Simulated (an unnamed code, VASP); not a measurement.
**AlP: VASP beside the unnamed code**

One calculation is typed for both programs; each brings its own data sets. How far apart do they land? The cell is taken from a series of runs on this material, whose earlier steps may have relaxed, scaled, displaced or heated it; both programs get it as it stands.

Method: plane waves, with VASP 6.6.1 beside it; LDA, in the unnamed code.

**1. Starting point**

It takes space group F-43m (No. 216, cubic). The conventional cell has a = 5.523 Å, b = 5.523 Å, c = 5.523 Å, α = 90.00°, β = 90.00°, γ = 90.00°. Nearest to Al lie 4 P at 2.39 Å. Nearest to P lie 4 Al at 2.39 Å. Farther neighbours are not listed.

Coordinates:

```cif
data_structure
_symmetry_space_group_name_H-M 'P 1'
_symmetry_Int_Tables_number 1
_cell_length_a 3.9054
_cell_length_b 3.9054
_cell_length_c 3.9054
_cell_angle_alpha 60.000
_cell_angle_beta 60.000
_cell_angle_gamma 60.000
_cell_volume 42.12
loop_
_atom_site_label
_atom_site_type_symbol
_atom_site_fract_x
_atom_site_fract_y
_atom_site_fract_z
_atom_site_occupancy
Al1 Al 0.00000 0.00000 0.00000 1
P2 P 0.25000 0.25000 0.25000 1
```

**2. VASP: zone-centre phonons, LDA**

Second derivatives magnify differences that forces hide, and they need a tight electronic threshold.

Lines of VASP's logs that name or quote its potential files are left out.

Contents of INCAR:

```
SYSTEM = AlP
PREC = Accurate
ENCUT = 500
EDIFF = 1E-08
NELM = 120
ISMEAR = 0
SIGMA = 0.01
LREAL = .FALSE.
ALGO = Normal
GGA = CA
NBANDS = 10
LORBIT = 11
LWAVE = .FALSE.
LCHARG = .FALSE.
ISIF = 2
IBRION = 8
LEPSILON = .TRUE.
LASPH = .TRUE.
GGA_COMPAT = .FALSE.
EFERMI = MIDGAP
KPAR = 2
```

Contents of POSCAR:

```
AlP
1.0
    0.0000000000      2.7615266063      2.7615266063
    2.7615266063      0.0000000000      2.7615266063
    2.7615266063      2.7615266063      0.0000000000
Al P
1 1
Direct
    0.0000000000      0.0000000000      0.0000000000
    0.2500000000      0.2500000000      0.2500000000
```

Contents of KPOINTS:

```
Automatic mesh
0
Gamma
8 8 8
0 0 0
```

The projector-augmented-wave data sets are Al and P (LDA family, release 64).

On the command line:

```bash
$ mpirun -np 2 vasp_std
```

Numbers of over 12 decimals in the logs are rounded to 6 here.

What it wrote:

```text
[banner, memory and clock lines left out]
running    2 mpi-ranks, on    1 nodes
 distrk:  each k-point on    1 cores,    2 groups
 distr:  one band on    1 cores,    1 groups

 POSCAR found type information on POSCAR AlP
 POSCAR found :  2 types and       2 ions
 LDA part: xc-table for (Slater(with rela. corr.)+CA(PZ))
 , standard interpolation
 POSCAR, INCAR and KPOINTS ok, starting setup
 FFT: planning ... GRIDC
 FFT: planning ... GRID_SOFT
 FFT: planning ... GRID
 WAVECAR not read
 entering main loop
       N       E                     dE             d eps       ncg     rms          rms(c)
DAV:   1     0.926771641172E+01    0.92677E+01   -0.30841E+03   588   0.585E+02
DAV:   2    -0.109593484680E+02   -0.20227E+02   -0.19343E+02   782   0.874E+01
DAV:   3    -0.117964325341E+02   -0.83708E+00   -0.83585E+00   742   0.180E+01
DAV:   4    -0.118030818772E+02   -0.66493E-02   -0.66485E-02   718   0.187E+00
DAV:   5    -0.118031613380E+02   -0.79461E-04   -0.79460E-04   720   0.197E-01    0.448E+00
DAV:   6    -0.114516724144E+02    0.35149E+00   -0.74266E-01   644   0.333E+00    0.276E+00
DAV:   7    -0.113925966631E+02    0.59076E-01   -0.21262E-01   736   0.193E+00    0.140E+00
DAV:   8    -0.113872672603E+02    0.53294E-02   -0.17226E-02   626   0.636E-01    0.204E-01
DAV:   9    -0.113870971540E+02    0.17011E-03   -0.12201E-03   630   0.185E-01    0.691E-02
DAV:  10    -0.113871161943E+02   -0.19040E-04   -0.45649E-05   678   0.377E-02    0.148E-02
DAV:  11    -0.113871179535E+02   -0.17592E-05   -0.35027E-06   718   0.110E-02    0.868E-03
DAV:  12    -0.113871178410E+02    0.11248E-06   -0.95273E-07   648   0.426E-03    0.212E-03
DAV:  13    -0.113871178327E+02    0.82626E-08   -0.45966E-08   682   0.117E-03
   1 F= -.11387118E+02 E0= -.11387118E+02  d E =0.000000E+00
 Linear response reoptimize wavefunctions to high precision
DAV:   1    -0.113871178318E+02    0.89960E-09   -0.45709E-09   666   0.348E-04
DAV:   2    -0.113871178319E+02   -0.17621E-10   -0.47313E-11   340   0.513E-05
 Linear response G [H, r] |phi>, progress :
  Direction:   1
       N       E                     dE             d eps       ncg     rms
RMM:   1    -0.446568804698E+02   -0.44657E+02   -0.36765E+01  1486   0.439E+01
RMM:   2    -0.325480766634E+02    0.12109E+02   -0.43135E+00   959   0.124E+01
RMM:   3    -0.325298856703E+02    0.18191E-01   -0.10576E-01   966   0.216E+00
RMM:   4    -0.325307479923E+02   -0.86232E-03   -0.66521E-04  1004   0.342E-01
RMM:   5    -0.325309018810E+02   -0.15389E-03    0.23797E-04   999   0.602E-02
RMM:   6    -0.325309309810E+02   -0.29100E-04    0.41670E-05  1031   0.121E-02
RMM:   7    -0.325309347454E+02   -0.37644E-05    0.12867E-05  1037   0.246E-03
RMM:   8    -0.325309354090E+02   -0.66360E-06    0.18510E-05  1086   0.620E-04
RMM:   9    -0.325309353941E+02    0.14936E-07    0.23031E-06   867   0.214E-04
RMM:  10    -0.325309354353E+02   -0.41237E-07    0.18499E-06   672   0.133E-04
RMM:  11    -0.325309354326E+02    0.27072E-08   -0.20210E-06   525   0.118E-04
RMM:  12    -0.325309354338E+02   -0.11922E-08    0.20486E-06   454   0.117E-04
RMM:  13    -0.325309354334E+02    0.41937E-09    0.17142E-06   387   0.117E-04
RMM:  14    -0.325309354334E+02    0.24997E-10    0.10049E-06   322   0.117E-04
 Linear response G [H, r] |phi>, progress :
  Direction:   2
       N       E                     dE             d eps       ncg     rms
RMM:   1    -0.438822031163E+02   -0.43882E+02   -0.59788E+01  1469   0.425E+01
RMM:   2    -0.334207065100E+02    0.10461E+02   -0.32574E+00   954   0.113E+01
RMM:   3    -0.334273160847E+02   -0.66096E-02   -0.72373E-02   965   0.190E+00
RMM:   4    -0.334285760663E+02   -0.12600E-02   -0.31132E-04  1006   0.309E-01
RMM:   5    -0.334287241806E+02   -0.14811E-03    0.24515E-04  1005   0.549E-02
RMM:   6    -0.334287526371E+02   -0.28456E-04    0.38807E-05  1036   0.111E-02
RMM:   7    -0.334287563106E+02   -0.36735E-05    0.21797E-06  1040   0.227E-03
RMM:   8    -0.334287570672E+02   -0.75662E-06   -0.23880E-05  1081   0.550E-04
RMM:   9    -0.334287566671E+02    0.40013E-06   -0.31056E-07   848   0.179E-04
RMM:  10    -0.334287566538E+02    0.13343E-07   -0.34301E-07   644   0.104E-04
RMM:  11    -0.334287566539E+02   -0.16257E-09   -0.34452E-07   516   0.909E-05
RMM:  12    -0.334287566539E+02    0.76739E-12   -0.33351E-07   461   0.904E-05
RMM:  13    -0.334287566540E+02   -0.70550E-10   -0.12240E-07   370   0.902E-05
RMM:  14    -0.334287566539E+02    0.14513E-09   -0.15415E-06   314   0.902E-05
 Linear response G [H, r] |phi>, progress :
  Direction:   3
       N       E                     dE             d eps       ncg     rms
RMM:   1    -0.242498219041E+02   -0.24250E+02    0.13917E+02  1409   0.416E+01
RMM:   2    -0.206555646449E+02    0.35943E+01   -0.38324E+00   938   0.110E+01
RMM:   3    -0.206150598362E+02    0.40505E-01   -0.13350E-01   945   0.208E+00
RMM:   4    -0.206139945373E+02    0.10653E-02   -0.25488E-03   986   0.339E-01
RMM:   5    -0.206140205414E+02   -0.26004E-04   -0.10466E-04   988   0.621E-02
RMM:   6    -0.206140220511E+02   -0.15096E-05   -0.60347E-06  1022   0.130E-02
RMM:   7    -0.206140221176E+02   -0.66548E-07   -0.18910E-06  1033   0.269E-03
RMM:   8    -0.206140221153E+02    0.23140E-08   -0.83897E-08  1032   0.683E-04
 Linear response to external field (no local field effect), progress :
[...]
RMM:   1    -0.954557869787E+00   -0.95456E+00   -0.40835E+00  4323   0.338E+00
RMM:   2    -0.987847029972E+00   -0.33289E-01   -0.14801E-02  3114   0.694E-01    0.150E+00
RMM:   3    -0.926468636891E+00    0.61378E-01   -0.43771E-02  3076   0.900E-01    0.775E-01
RMM:   4    -0.944644365206E+00   -0.18176E-01   -0.28587E-02  3136   0.764E-01    0.204E-01
RMM:   5    -0.959974975745E+00   -0.15331E-01   -0.11578E-03  3104   0.205E-01    0.497E-02
RMM:   6    -0.960326873041E+00   -0.35190E-03   -0.36070E-05  3227   0.365E-02    0.271E-02
RMM:   7    -0.960793362619E+00   -0.46649E-03   -0.21941E-06  3226   0.966E-03    0.161E-03
RMM:   8    -0.960819923874E+00   -0.26561E-04   -0.21214E-07  3364   0.210E-03    0.507E-04
RMM:   9    -0.960823943648E+00   -0.40198E-05   -0.49473E-08  3296   0.615E-04    0.295E-04
RMM:  10    -0.960825247395E+00   -0.13037E-05   -0.81616E-08  3090   0.111E-04    0.762E-05
RMM:  11    -0.960824928744E+00    0.31865E-06   -0.13994E-07  2251   0.476E-05    0.500E-06
 change of polarisation eV/A/(eV/A) component  1 :     1.791     0.567     0.312
 dielectric tensor                  component  1 :     8.696     2.435     1.339
 Linear response to external field, progress :
  Direction:   2
       N       E                     dE             d eps       ncg     rms          rms(c)
RMM:   1    -0.954606319471E+00   -0.95461E+00   -0.40840E+00  4321   0.338E+00
RMM:   2    -0.987846883821E+00   -0.33241E-01   -0.14799E-02  3110   0.694E-01    0.150E+00
RMM:   3    -0.926464366322E+00    0.61383E-01   -0.43723E-02  3075   0.900E-01    0.775E-01
RMM:   4    -0.944641278992E+00   -0.18177E-01   -0.28549E-02  3138   0.763E-01    0.204E-01
RMM:   5    -0.959976043505E+00   -0.15335E-01   -0.11564E-03  3106   0.205E-01    0.497E-02
RMM:   6    -0.960325984028E+00   -0.34994E-03   -0.35835E-05  3226   0.364E-02    0.271E-02
RMM:   7    -0.960793283581E+00   -0.46730E-03   -0.22063E-06  3220   0.968E-03    0.160E-03
RMM:   8    -0.960820084683E+00   -0.26801E-04   -0.21404E-07  3363   0.210E-03    0.505E-04
RMM:   9    -0.960824080006E+00   -0.39953E-05   -0.43283E-08  3302   0.615E-04    0.296E-04
RMM:  10    -0.960825402141E+00   -0.13221E-05    0.15314E-07  3095   0.111E-04    0.749E-05
RMM:  11    -0.960825070381E+00    0.33176E-06   -0.13144E-08  2252   0.465E-05    0.550E-06
 change of polarisation eV/A/(eV/A) component  2 :     0.541     1.791     0.299
 dielectric tensor                  component  2 :     2.324     8.696     1.283
 Linear response to external field, progress :
  Direction:   3
       N       E                     dE             d eps       ncg     rms          rms(c)
RMM:   1    -0.954610666999E+00   -0.95461E+00   -0.40840E+00  4322   0.338E+00
RMM:   2    -0.987846904433E+00   -0.33236E-01   -0.14800E-02  3114   0.694E-01    0.150E+00
RMM:   3    -0.926468388773E+00    0.61379E-01   -0.43746E-02  3079   0.900E-01    0.775E-01
RMM:   4    -0.944644268127E+00   -0.18176E-01   -0.28571E-02  3138   0.764E-01    0.204E-01
RMM:   5    -0.959974535735E+00   -0.15330E-01   -0.11573E-03  3107   0.205E-01    0.497E-02
RMM:   6    -0.960327094916E+00   -0.35256E-03   -0.36022E-05  3230   0.365E-02    0.271E-02
RMM:   7    -0.960793552737E+00   -0.46646E-03   -0.21892E-06  3231   0.966E-03    0.161E-03
RMM:   8    -0.960820086769E+00   -0.26534E-04   -0.21556E-07  3359   0.210E-03    0.507E-04
RMM:   9    -0.960824096237E+00   -0.40095E-05   -0.76603E-08  3311   0.615E-04    0.295E-04
RMM:  10    -0.960825412690E+00   -0.13165E-05   -0.14286E-07  3090   0.111E-04    0.751E-05
RMM:  11    -0.960825088052E+00    0.32464E-06   -0.25901E-08  2258   0.474E-05    0.527E-06
 change of polarisation eV/A/(eV/A) component  3 :     0.431     0.448     1.791
 dielectric tensor                  component  3 :     1.852     1.923     8.696
 Linear response DOF=           2
 Linear response progress:
  Degree of freedom:   1/  2
       N       E                     dE             d eps       ncg     rms          rms(c)
RMM:   1    -0.698098459538E-02   -0.69810E-02   -0.77143E-05  4500   0.563E-01
RMM:   2    -0.584249803039E-02    0.11385E-02   -0.39155E-04  2957   0.134E-01    0.649E-02
RMM:   3    -0.577719421343E-02    0.65304E-04   -0.12962E-05  3116   0.276E-02    0.385E-02
RMM:   4    -0.575455933188E-02    0.22635E-04   -0.20222E-06  3030   0.250E-02    0.532E-03
RMM:   5    -0.574540486931E-02    0.91545E-05   -0.27680E-06  3181   0.588E-03    0.844E-04
RMM:   6    -0.574319277091E-02    0.22121E-05    0.33132E-07  3225   0.103E-03    0.404E-04
RMM:   7    -0.574177402801E-02    0.14187E-05    0.69959E-07  3200   0.364E-04    0.715E-05
RMM:   8    -0.574182585663E-02   -0.51829E-07   -0.61327E-08  3291   0.757E-05    0.303E-05
RMM:   9    -0.574182850514E-02   -0.26485E-08    0.20295E-08  3258   0.277E-05    0.297E-06
 first order change of Fermi-energy  -0.90751E+00
 force on displaced ion       1 direction 1 :  -9.142   0.000   0.000
 Born effective charge ion    1 direction 1 :   2.235   0.000   0.000
 Linear response progress:
  Degree of freedom:   2/  2
       N       E                     dE             d eps       ncg     rms          rms(c)
RMM:   1    -0.499185697923E-01   -0.49919E-01    0.42034E-02  4433   0.148E+00
RMM:   2    -0.488556531984E-01    0.10629E-02   -0.66973E-04  2966   0.212E-01    0.111E-01
RMM:   3    -0.491199308616E-01   -0.26428E-03   -0.79784E-05  3047   0.564E-02    0.590E-02
RMM:   4    -0.495465237312E-01   -0.42659E-03   -0.67597E-05  3042   0.426E-02    0.132E-02
RMM:   5    -0.495358617518E-01    0.10662E-04    0.22203E-06  3162   0.130E-02    0.567E-03
RMM:   6    -0.495370082559E-01   -0.11465E-05    0.49671E-07  3248   0.183E-03    0.471E-03
RMM:   7    -0.495397698913E-01   -0.27616E-05   -0.77399E-08  3196   0.996E-04    0.681E-04
RMM:   8    -0.495390051374E-01    0.76475E-06    0.58356E-09  3308   0.192E-04    0.103E-04
RMM:   9    -0.495387701020E-01    0.23504E-06   -0.44343E-08  3243   0.607E-05    0.119E-05
RMM:  10    -0.495388025458E-01   -0.32444E-07   -0.81305E-08  3433   0.143E-05    0.971E-06
RMM:  11    -0.495388232452E-01   -0.20699E-07   -0.86747E-09  3364   0.832E-06    0.132E-06
RMM:  12    -0.495388189489E-01    0.42962E-08   -0.29801E-08  2400   0.554E-06    0.186E-07
 first order change of Fermi-energy   0.90784E+00
 force on displaced ion       2 direction 1 :  -9.145   0.000   0.000
 Born effective charge ion    2 direction 1 :  -2.291   0.000   0.000
 Born effective charges drift removed
 Linear response finished
```

From OUTCAR (step 2):

```text
ion  position               nearest neighbor table
   1  0.000  0.000  0.000-   2 2.39   2 2.39   2 2.39   2 2.39
   2  0.250  0.250  0.250-   1 2.39   1 2.39   1 2.39   1 2.39

  LATTYP: Found a face centered cubic cell.
 ALAT       =     5.5230532126

 Subroutine GETGRP returns: Found 24 space group operations
 (whereof 24 operations were pure point group operations)

The static configuration has the point symmetry T_d .

 Found     29 irreducible k-points:

   k-points           NKPTS =     29   k-points in BZ     NKDIM =     29   number of bands    NBANDS=     10

   dimension x,y,z NGX =    28 NGY =   28 NGZ =   28
   dimension x,y,z NGXF=    56 NGYF=   56 NGZF=   56

   ENCUT  =  500.0 eV  36.75 Ry    6.06 a.u.   7.12  7.12  7.12*2*pi/ulx,y,z

   NELECT =       8.0000    total number of electrons

 k-points in reciprocal lattice and weights: Automatic mesh
   0.00000000  0.00000000  0.00000000       0.002
   0.12500000  0.00000000  0.00000000       0.016
   0.25000000  0.00000000  0.00000000       0.016
   0.37500000  0.00000000  0.00000000       0.016
   0.50000000  0.00000000  0.00000000       0.008
   0.12500000  0.12500000  0.00000000       0.012
   0.25000000  0.12500000  0.00000000       0.047
   0.37500000  0.12500000  0.00000000       0.047
   0.50000000  0.12500000  0.00000000       0.047
[...]
-0.37500000  0.50000000  0.12500000       0.023
  -0.25000000  0.50000000  0.25000000       0.012

 average (electrostatic) potential at core
       1 -73.6657       2 -84.1033

  Total       -1.0354108     -1.0354108     -1.0354108      0.0000000      0.0000000     -0.0000000
  in kB      -39.3863365    -39.3863365    -39.3863365      0.0000000      0.0000000     -0.0000000
  external PRESSURE =     -39.3863365 kB  Pullay stress =       0.0000000 kB

  energy-cutoff  :      500.00
  volume of cell :       42.12
      direct lattice vectors                 reciprocal lattice vectors
     0.000000000  2.761526606  2.761526606    -0.181059273  0.181059273  0.181059273
     2.761526606  0.000000000  2.761526606     0.181059273 -0.181059273  0.181059273
     2.761526606  2.761526606  0.000000000     0.181059273  0.181059273 -0.181059273

 POSITION                                       TOTAL-FORCE (eV/Angst)
 -----------------------------------------------------------------------------------
      0.00000      0.00000      0.00000        -0.000000     -0.000000     -0.000000
      1.38076      1.38076      1.38076         0.000000      0.000000      0.000000
 -----------------------------------------------------------------------------------
    total drift:                               -0.000000     -0.000000      0.000000

 MACROSCOPIC STATIC DIELECTRIC TENSOR (including local field effects in DFT)
 ------------------------------------------------------
           8.696455     0.000000     0.000000
           0.000000     8.696455     0.000000
          -0.000000     0.000000     8.696455
 ------------------------------------------------------

 PIEZOELECTRIC TENSOR (including local field effects)  for field in x, y, z        (C/m^2)
          XX          YY          ZZ          XY          YZ          ZX
  --------------------------------------------------------------------------------
  x    -0.00000     0.00000     0.00000     0.00000    -0.68586     0.00000
  y    -0.00000     0.00000    -0.00000     0.00000     0.00000    -0.68586
  z     0.00000     0.00000     0.00000    -0.68586     0.00000     0.00000

 BORN EFFECTIVE CHARGES (including local field effects) (in |e|, cummulative output)
 ---------------------------------------------------------------------------------
 ion    1
    1     2.26160     0.00000     0.00000
    2     0.00000     2.26160    -0.00000
    3     0.00000    -0.00000     2.26160
 ion    2
    1    -2.26160    -0.00000    -0.00000
    2    -0.00000    -2.26160     0.00000
    3     0.00000     0.00000    -2.26160

 Eigenvectors and eigenvalues of the dynamical matrix
 ----------------------------------------------------

   1 f  =   12.448504 THz    78.216258 2PiTHz  415.237403 cm-1    51.482853 meV
             X         Y         Z           dx          dy          dz
      0.000000  0.000000  0.000000     0.000000   -0.731003    0.000000
      1.380763  1.380763  1.380763     0.000000    0.682374    0.000000

   2 f  =   12.448504 THz    78.216258 2PiTHz  415.237403 cm-1    51.482853 meV
             X         Y         Z           dx          dy          dz
      0.000000  0.000000  0.000000     0.731003    0.000000    0.000000
      1.380763  1.380763  1.380763    -0.682374    0.000000    0.000000

   3 f  =   12.448504 THz    78.216258 2PiTHz  415.237403 cm-1    51.482853 meV
             X         Y         Z           dx          dy          dz
      0.000000  0.000000  0.000000     0.000000   -0.000000   -0.731003
      1.380763  1.380763  1.380763     0.000000   -0.000000    0.682374

   4 f/i=    0.001043 THz     0.006550 2PiTHz    0.034775 cm-1     0.004311 meV
             X         Y         Z           dx          dy          dz
      0.000000  0.000000  0.000000     0.601898    0.321336    0.009832
      1.380763  1.380763  1.380763     0.644792    0.344235    0.010533

   5 f/i=    0.001043 THz     0.006550 2PiTHz    0.034775 cm-1     0.004311 meV
             X         Y         Z           dx          dy          dz
      0.000000  0.000000  0.000000    -0.290867    0.553206   -0.273850
      1.380763  1.380763  1.380763    -0.311596    0.592630   -0.293365

   6 f/i=    0.001043 THz     0.006550 2PiTHz    0.034775 cm-1     0.004311 meV
             X         Y         Z           dx          dy          dz
      0.000000  0.000000  0.000000    -0.136929    0.237362    0.624935
      1.380763  1.380763  1.380763    -0.146687    0.254277    0.669471

 MACROSCOPIC STATIC DIELECTRIC TENSOR IONIC CONTRIBUTION
 ------------------------------------------------------
           2.403356     0.000000     0.000000
           0.000000     2.403356    -0.000000
           0.000000    -0.000000     2.403356
 ------------------------------------------------------

 ELASTIC MODULI CONTR FROM IONIC RELAXATION (kBar)
 Direction    XX          YY          ZZ          XY          YZ          ZX
 --------------------------------------------------------------------------------
 XX          -0.0000      0.0000      0.0000     -0.0000      0.0000     -0.0000
 YY           0.0000     -0.0000     -0.0000     -0.0000     -0.0000      0.0000
 ZZ           0.0000     -0.0000     -0.0000      0.0000     -0.0000     -0.0000
 XY          -0.0000     -0.0000      0.0000   -174.9210      0.0000      0.0000
 YZ           0.0000     -0.0000     -0.0000      0.0000   -174.9210      0.0000
 ZX          -0.0000      0.0000     -0.0000      0.0000      0.0000   -174.9210
 --------------------------------------------------------------------------------

 PIEZOELECTRIC TENSOR IONIC CONTR  for field in x, y, z        (C/m^2)
          XX          YY          ZZ          XY          YZ          ZX
  --------------------------------------------------------------------------------
  x    -0.00000     0.00000     0.00000     0.00000     0.61010     0.00000
  y     0.00000    -0.00000     0.00000    -0.00000     0.00000     0.61010
  z     0.00000     0.00000    -0.00000     0.61010     0.00000    -0.00000
```

(Continued in part 2 of 2.)

[Lines on the potential files, build, host, timing and source positions are cut from VASP's logs without a mark.]

[Logs are printed without paths, hosts, clocks, repeated set-up lines and the standing remarks that a program may print on its own settings, such as how far it seeks lower states.]

[Hosts, paths, dates, database ids (printed as entryN), source tags and the programs' standing remarks are cut or masked in the printed files.]

[VASP runs that did not converge can be left out without a line of their own.]
